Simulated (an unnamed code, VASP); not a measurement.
# CoSn2 in two plane-wave programs

Aim: how closely do two programs agree when they are given the same cell, functional and k mesh? The cell is taken from a series of runs on this material, whose earlier steps may have relaxed, scaled, displaced or heated it; both programs get it as it stands.

Calculated with the unnamed code; plane waves, with VASP 6.6.1 beside it; PBE.

## 1. The structure

It takes space group I4/mcm (No. 140, tetragonal). Conventional cell: a = 6.365 Å, b = 6.365 Å, c = 5.457 Å, α = 90.00°, β = 90.00°, γ = 90.00°. Nearest to Co lie 2 Co at 2.73 Å and 8 Sn at 2.76 Å. Nearest to Sn lie 4 Co at 2.76 Å and 1 Sn at 2.84 Å. Farther neighbours are not listed.

## 2. VASP: relaxation of cell and atoms, PBE

The relaxed volume is the usual yardstick between codes: in a stiff, nearly cubic crystal its relative difference is about their pressure difference at one cell divided by the bulk modulus.

Lines of VASP's logs that name or quote its potential files are left out.

Input file INCAR:

```
SYSTEM = CoSn2
PREC = Accurate
ENCUT = 600
EDIFF = 1E-07
NELM = 120
ISMEAR = 0
SIGMA = 0.1
LREAL = .FALSE.
ALGO = Normal
GGA = PE
NBANDS = 45
LASPH = .TRUE.
LORBIT = 11
LWAVE = .FALSE.
LCHARG = .FALSE.
ISIF = 3
IBRION = 2
NSW = 80
EDIFFG = -0.005
GGA_COMPAT = .FALSE.
NELMIN = 4
KPAR = 2
```

Input file POSCAR:

```
CoSn2
1.0
   -3.1825000000      3.1825000000      2.7285000000
    3.1825000000     -3.1825000000      2.7285000000
    3.1825000000      3.1825000000     -2.7285000000
Co Sn
2 4
Direct
    0.2500000000      0.2500000000      0.0000000000
    0.7500000000      0.7500000000      0.0000000000
    0.6580000000      0.1580000000      0.8160000000
    0.1580000000      0.3420000000      0.5000000000
    0.3420000000      0.8420000000      0.1840000000
    0.8420000000      0.6580000000      0.5000000000
```

Input file KPOINTS:

```
Automatic mesh
0
Gamma
8 8 8
0 0 0
```

Potentials, in the order of the species: Co and Sn_d (PBE family, release 64).

Launch:

```console
$ mpirun -np 2 vasp_std
```

Numbers of over 12 decimals in the logs are rounded to 6 here.

The program printed:

```text
[banner, memory and clock lines left out]
running    2 mpi-ranks, on    1 nodes
 distrk:  each k-point on    1 cores,    2 groups
 distr:  one band on    1 cores,    1 groups

 POSCAR found type information on POSCAR CoSn
 POSCAR found :  2 types and       6 ions
 LDA part: xc-table for (Slater+PW92), standard interpolation
 POSCAR, INCAR and KPOINTS ok, starting setup
 FFT: planning ... GRIDC
 FFT: planning ... GRID_SOFT
 FFT: planning ... GRID
 WAVECAR not read
 entering main loop
       N       E                     dE             d eps       ncg     rms          rms(c)
DAV:   1     0.814302886254E+03    0.81430E+03   -0.38290E+04  5341   0.297E+03
DAV:   2     0.999504542648E+02   -0.71435E+03   -0.70012E+03  5310   0.716E+02
DAV:   3    -0.236051155828E+02   -0.12356E+03   -0.12001E+03  5438   0.247E+02
DAV:   4    -0.310966107438E+02   -0.74915E+01   -0.73650E+01  6115   0.649E+01
DAV:   5    -0.313070467413E+02   -0.21044E+00   -0.21016E+00  6631   0.106E+01    0.131E+01
DAV:   6    -0.389029296974E+02   -0.75959E+01   -0.49802E+01  6230   0.569E+01    0.259E+01
DAV:   7    -0.296409288432E+02    0.92620E+01   -0.21948E+01  5904   0.485E+01    0.370E+00
DAV:   8    -0.297295932783E+02   -0.88664E-01   -0.27511E+00  6611   0.821E+00    0.302E+00
DAV:   9    -0.296528085344E+02    0.76785E-01   -0.41843E-01  6358   0.556E+00    0.490E-01
DAV:  10    -0.296523596079E+02    0.44893E-03   -0.20163E-02  6029   0.119E+00    0.263E-01
DAV:  11    -0.296516629889E+02    0.69662E-03   -0.15600E-03  7320   0.282E-01    0.914E-02
DAV:  12    -0.296516726381E+02   -0.96492E-05   -0.10248E-04  6276   0.700E-02    0.480E-02
DAV:  13    -0.296516688702E+02    0.37679E-05   -0.25482E-05  7628   0.396E-02    0.904E-03
DAV:  14    -0.296516683761E+02    0.49406E-06   -0.21512E-06  5720   0.111E-02    0.515E-03
DAV:  15    -0.296516678420E+02    0.53410E-06   -0.39876E-07  4958   0.491E-03    0.954E-04
DAV:  16    -0.296516676761E+02    0.16598E-06   -0.63454E-08  3240   0.198E-03    0.388E-04
DAV:  17    -0.296516676670E+02    0.90695E-08   -0.17548E-08  3175   0.117E-03
   1 F= -.29651668E+02 E0= -.29642974E+02  d E =-.296517E+02
[... from here on, the cycles between the ionic steps are left out ...]
   2 F= -.29748911E+02 E0= -.29740494E+02  d E =-.972437E-01
   3 F= -.29759127E+02 E0= -.29750792E+02  d E =-.107459E+00
   4 F= -.29768347E+02 E0= -.29760211E+02  d E =-.921996E-02
   5 F= -.29771659E+02 E0= -.29763448E+02  d E =-.125320E-01
   6 F= -.29772714E+02 E0= -.29764275E+02  d E =-.105510E-02
   7 F= -.29772800E+02 E0= -.29764260E+02  d E =-.114117E-02
   8 F= -.29772802E+02 E0= -.29764275E+02  d E =-.114286E-02
   9 F= -.29772802E+02 E0= -.29764268E+02  d E =-.114257E-02
 curvature:  -0.76 expect dE=-0.808E-05 dE for cont linesearch -0.670E-06
 ZBRENT: accuracy reached
 trial: gam= 0.04074 g(F)=  0.641E-05 g(S)=  0.428E-05 ort =-0.404E-04 (trialstep = 0.110E+01)
 search vector abs. value=  0.104E-04
 bond charge predicted
       N       E                     dE             d eps       ncg     rms          rms(c)
DAV:   1    -0.297728017517E+02    0.85769E-07   -0.29646E-03  6270   0.253E-01    0.192E-02
DAV:   2    -0.297728275721E+02   -0.25820E-04   -0.20514E-04  7696   0.132E-01    0.394E-02
DAV:   3    -0.297728097427E+02    0.17829E-04   -0.62638E-05  6195   0.701E-02    0.709E-03
DAV:   4    -0.297728094308E+02    0.31188E-06   -0.28151E-06  5918   0.131E-02    0.437E-03
DAV:   5    -0.297728090417E+02    0.38902E-06   -0.67045E-07  6248   0.871E-03    0.138E-03
DAV:   6    -0.297728089012E+02    0.14060E-06   -0.16991E-07  3122   0.396E-03    0.415E-04
DAV:   7    -0.297728088507E+02    0.50475E-07   -0.34640E-08  2745   0.195E-03
  10 F= -.29772809E+02 E0= -.29764280E+02  d E =-.710188E-05
 trial-energy change:   -0.000007  1 .order   -0.000007   -0.000010   -0.000004
 step:   1.8753(harm=  1.8753)  dis= 0.00046  next Energy=   -29.772810 (dE=-0.848E-05)
 reached required accuracy - stopping structural energy minimisation
```

From OUTCAR (step 2):

```text
ion  position               nearest neighbor table
   1  0.250  0.250  0.000-   2 2.73   2 2.73   6 2.76   3 2.76   4 2.76   5 2.76   4 2.76   6 2.76
                             3 2.76   5 2.76
   2  0.750  0.750  0.000-   1 2.73   1 2.73   5 2.76   3 2.76   5 2.76   6 2.76   6 2.76   3 2.76
                             4 2.76   4 2.76
   3  0.658  0.158  0.816-   1 2.76   2 2.76   1 2.76   2 2.76   5 2.84   5 3.19   5 3.19   6 3.39
                             4 3.39   4 3.39   6 3.39   6 3.39   4 3.39   4 3.39   6 3.39
   4  0.158  0.342  0.500-   2 2.76   1 2.76   1 2.76   2 2.76   6 2.84   6 3.19   6 3.19   5 3.39
                             3 3.39   3 3.39   5 3.39   5 3.39   5 3.39   3 3.39   3 3.39
   5  0.342  0.842  0.184-   1 2.76   2 2.76   1 2.76   2 2.76   3 2.84   3 3.19   3 3.19   6 3.39
                             4 3.39   6 3.39   4 3.39   4 3.39   6 3.39   6 3.39   4 3.39
   6  0.842  0.658  0.500-   1 2.76   2 2.76   2 2.76   1 2.76   4 2.84   4 3.19   4 3.19   5 3.39
                             3 3.39   3 3.39   5 3.39   5 3.39   5 3.39   3 3.39   3 3.39

  LATTYP: Found a body centered tetragonal cell.
 ALAT       =     6.3650000000
 C/A-ratio  =     0.8573448547

 Subroutine GETGRP returns: Found 16 space group operations
 (whereof  8 operations were pure point group operations)

The static configuration has the point symmetry C_4h.
 The point group associated with its full space group is D_4h.

 Found     59 irreducible k-points:

   k-points           NKPTS =     59   k-points in BZ     NKDIM =     59   number of bands    NBANDS=     45

   dimension x,y,z NGX =    42 NGY =   42 NGZ =   42
   dimension x,y,z NGXF=    84 NGYF=   84 NGZF=   84

   ENCUT  =  600.0 eV  44.10 Ry    6.64 a.u.  10.51 10.51 10.51*2*pi/ulx,y,z

   NELECT =      74.0000    total number of electrons

 k-points in reciprocal lattice and weights: Automatic mesh
   0.00000000  0.00000000  0.00000000       0.002
   0.12500000  0.00000000  0.00000000       0.016
   0.25000000  0.00000000  0.00000000       0.016
   0.37500000 -0.00000000  0.00000000       0.016
   0.50000000  0.00000000  0.00000000       0.008
   0.12500000  0.12500000  0.00000000       0.016
   0.25000000  0.12500000  0.00000000       0.031
   0.37500000  0.12500000  0.00000000       0.031
   0.50000000  0.12500000  0.00000000       0.031
[...]
-0.37500000 -0.37500000  0.37500000       0.004
   0.50000000  0.50000000  0.50000000       0.002

 average (electrostatic) potential at core
       1 -77.7231       2 -77.7231       3 -96.6925       4 -96.6925       5 -96.6925
       6 -96.6925

 E-fermi :  10.3593

 k-point     1 :       0.0000    0.0000    0.0000
  band No.  band energies     occupation
    ...
     34       9.1058      2.00000
     35       9.3065      2.00000
     36       9.3565      2.00000
     37       9.8047      2.00000
     38       9.8047      2.00000
     39      10.7475      0.00000
     40      10.7676      0.00000
     41      10.7676      0.00000
     42      11.0292      0.00000
     43      12.9559      0.00000
    ...

 k-point     2 :       0.1250    0.0000    0.0000
  band No.  band energies     occupation
    ...
     34       9.2742      2.00000
     35       9.3566      2.00000
     36       9.5356      2.00000
     37       9.7924      2.00000
     38       9.8204      2.00000
     39      10.7588      0.00000
     40      11.0274      0.00000
     41      11.0926      0.00000
     42      11.5259      0.00000
     43      13.4728      0.00000
    ...

 k-point     3 :       0.2500    0.0000    0.0000
  band No.  band energies     occupation
    ...
     34       9.3767      2.00000
     35       9.4834      2.00000
     36       9.7017      2.00000
     37       9.7721      2.00000
     38      10.3457      1.15187
     39      10.9237      0.00000
     40      11.5588      0.00000
     41      11.7219      0.00000
     42      12.8577      0.00000
     43      13.2399      0.00000
    ...

  Total        0.0103039      0.0103039     -0.0079824      0.0000000      0.0000000      0.0000000
  in kB        0.1480112      0.1480112     -0.1146641      0.0000000      0.0000000      0.0000000
  external PRESSURE =       0.0604528 kB  Pullay stress =       0.0000000 kB

  energy-cutoff  :      600.00
  volume of cell :      111.54
      direct lattice vectors                 reciprocal lattice vectors
    -3.189239793  3.189239793  2.741466217     0.000000000  0.156777173  0.182384155
     3.189239793 -3.189239793  2.741466217     0.156777173  0.000000000  0.182384155
     3.189239793  3.189239793 -2.741466217     0.156777173  0.156777173  0.000000000

 POSITION                                       TOTAL-FORCE (eV/Angst)
 -----------------------------------------------------------------------------------
      0.00000      0.00000      1.37073        -0.000000     -0.000000     -0.000000
      0.00000      0.00000      4.11220        -0.000000     -0.000000     -0.000000
      1.06052      4.24976      0.00000         0.001459      0.001459     -0.000000
      2.12872      1.06052      0.00000        -0.001459      0.001459      0.000000
      2.12872     -1.06052      2.74147        -0.001459     -0.001459      0.000000
      1.06052      2.12872      2.74147         0.001459     -0.001459      0.000000
 -----------------------------------------------------------------------------------
    total drift:                                0.000000     -0.000000      0.000000

  FREE ENERGIE OF THE ION-ELECTRON SYSTEM (eV)
  ---------------------------------------------------
  free  energy   TOTEN  =       -29.7728088507 eV

  energy  without entropy=      -29.7557506473  energy(sigma->0) =      -29.76427975

 reached required accuracy - stopping structural energy minimisation

 total charge
# of ion       s       p       d       tot
------------------------------------------
    1        0.364   0.379   7.459   8.202
    2        0.364   0.379   7.459   8.202
    3        1.173   1.097  10.030  12.299
    4        1.173   1.097  10.030  12.299
    5        1.173   1.097  10.030  12.299
    6        1.173   1.097  10.030  12.299
--------------------------------------------------
tot          5.418   5.146  55.038  65.601

[... 3 further parts left out ...]
```

This run has no spin polarisation, so a moment on Co, if there is one, isn't seen.

(Part 1 of 2 ends here.)

[Lines on the potential files, build, host, timing and source positions are cut from VASP's logs without a mark.]

[Logs are printed without paths, hosts, clocks, repeated set-up lines and the standing remarks that a program may print on its own settings, such as how far it seeks lower states.]

[Hosts, paths, dates, database ids (printed as entryN), source tags and the programs' standing remarks are cut or masked in the printed files.]

[VASP runs that did not converge can be left out without a line of their own.]
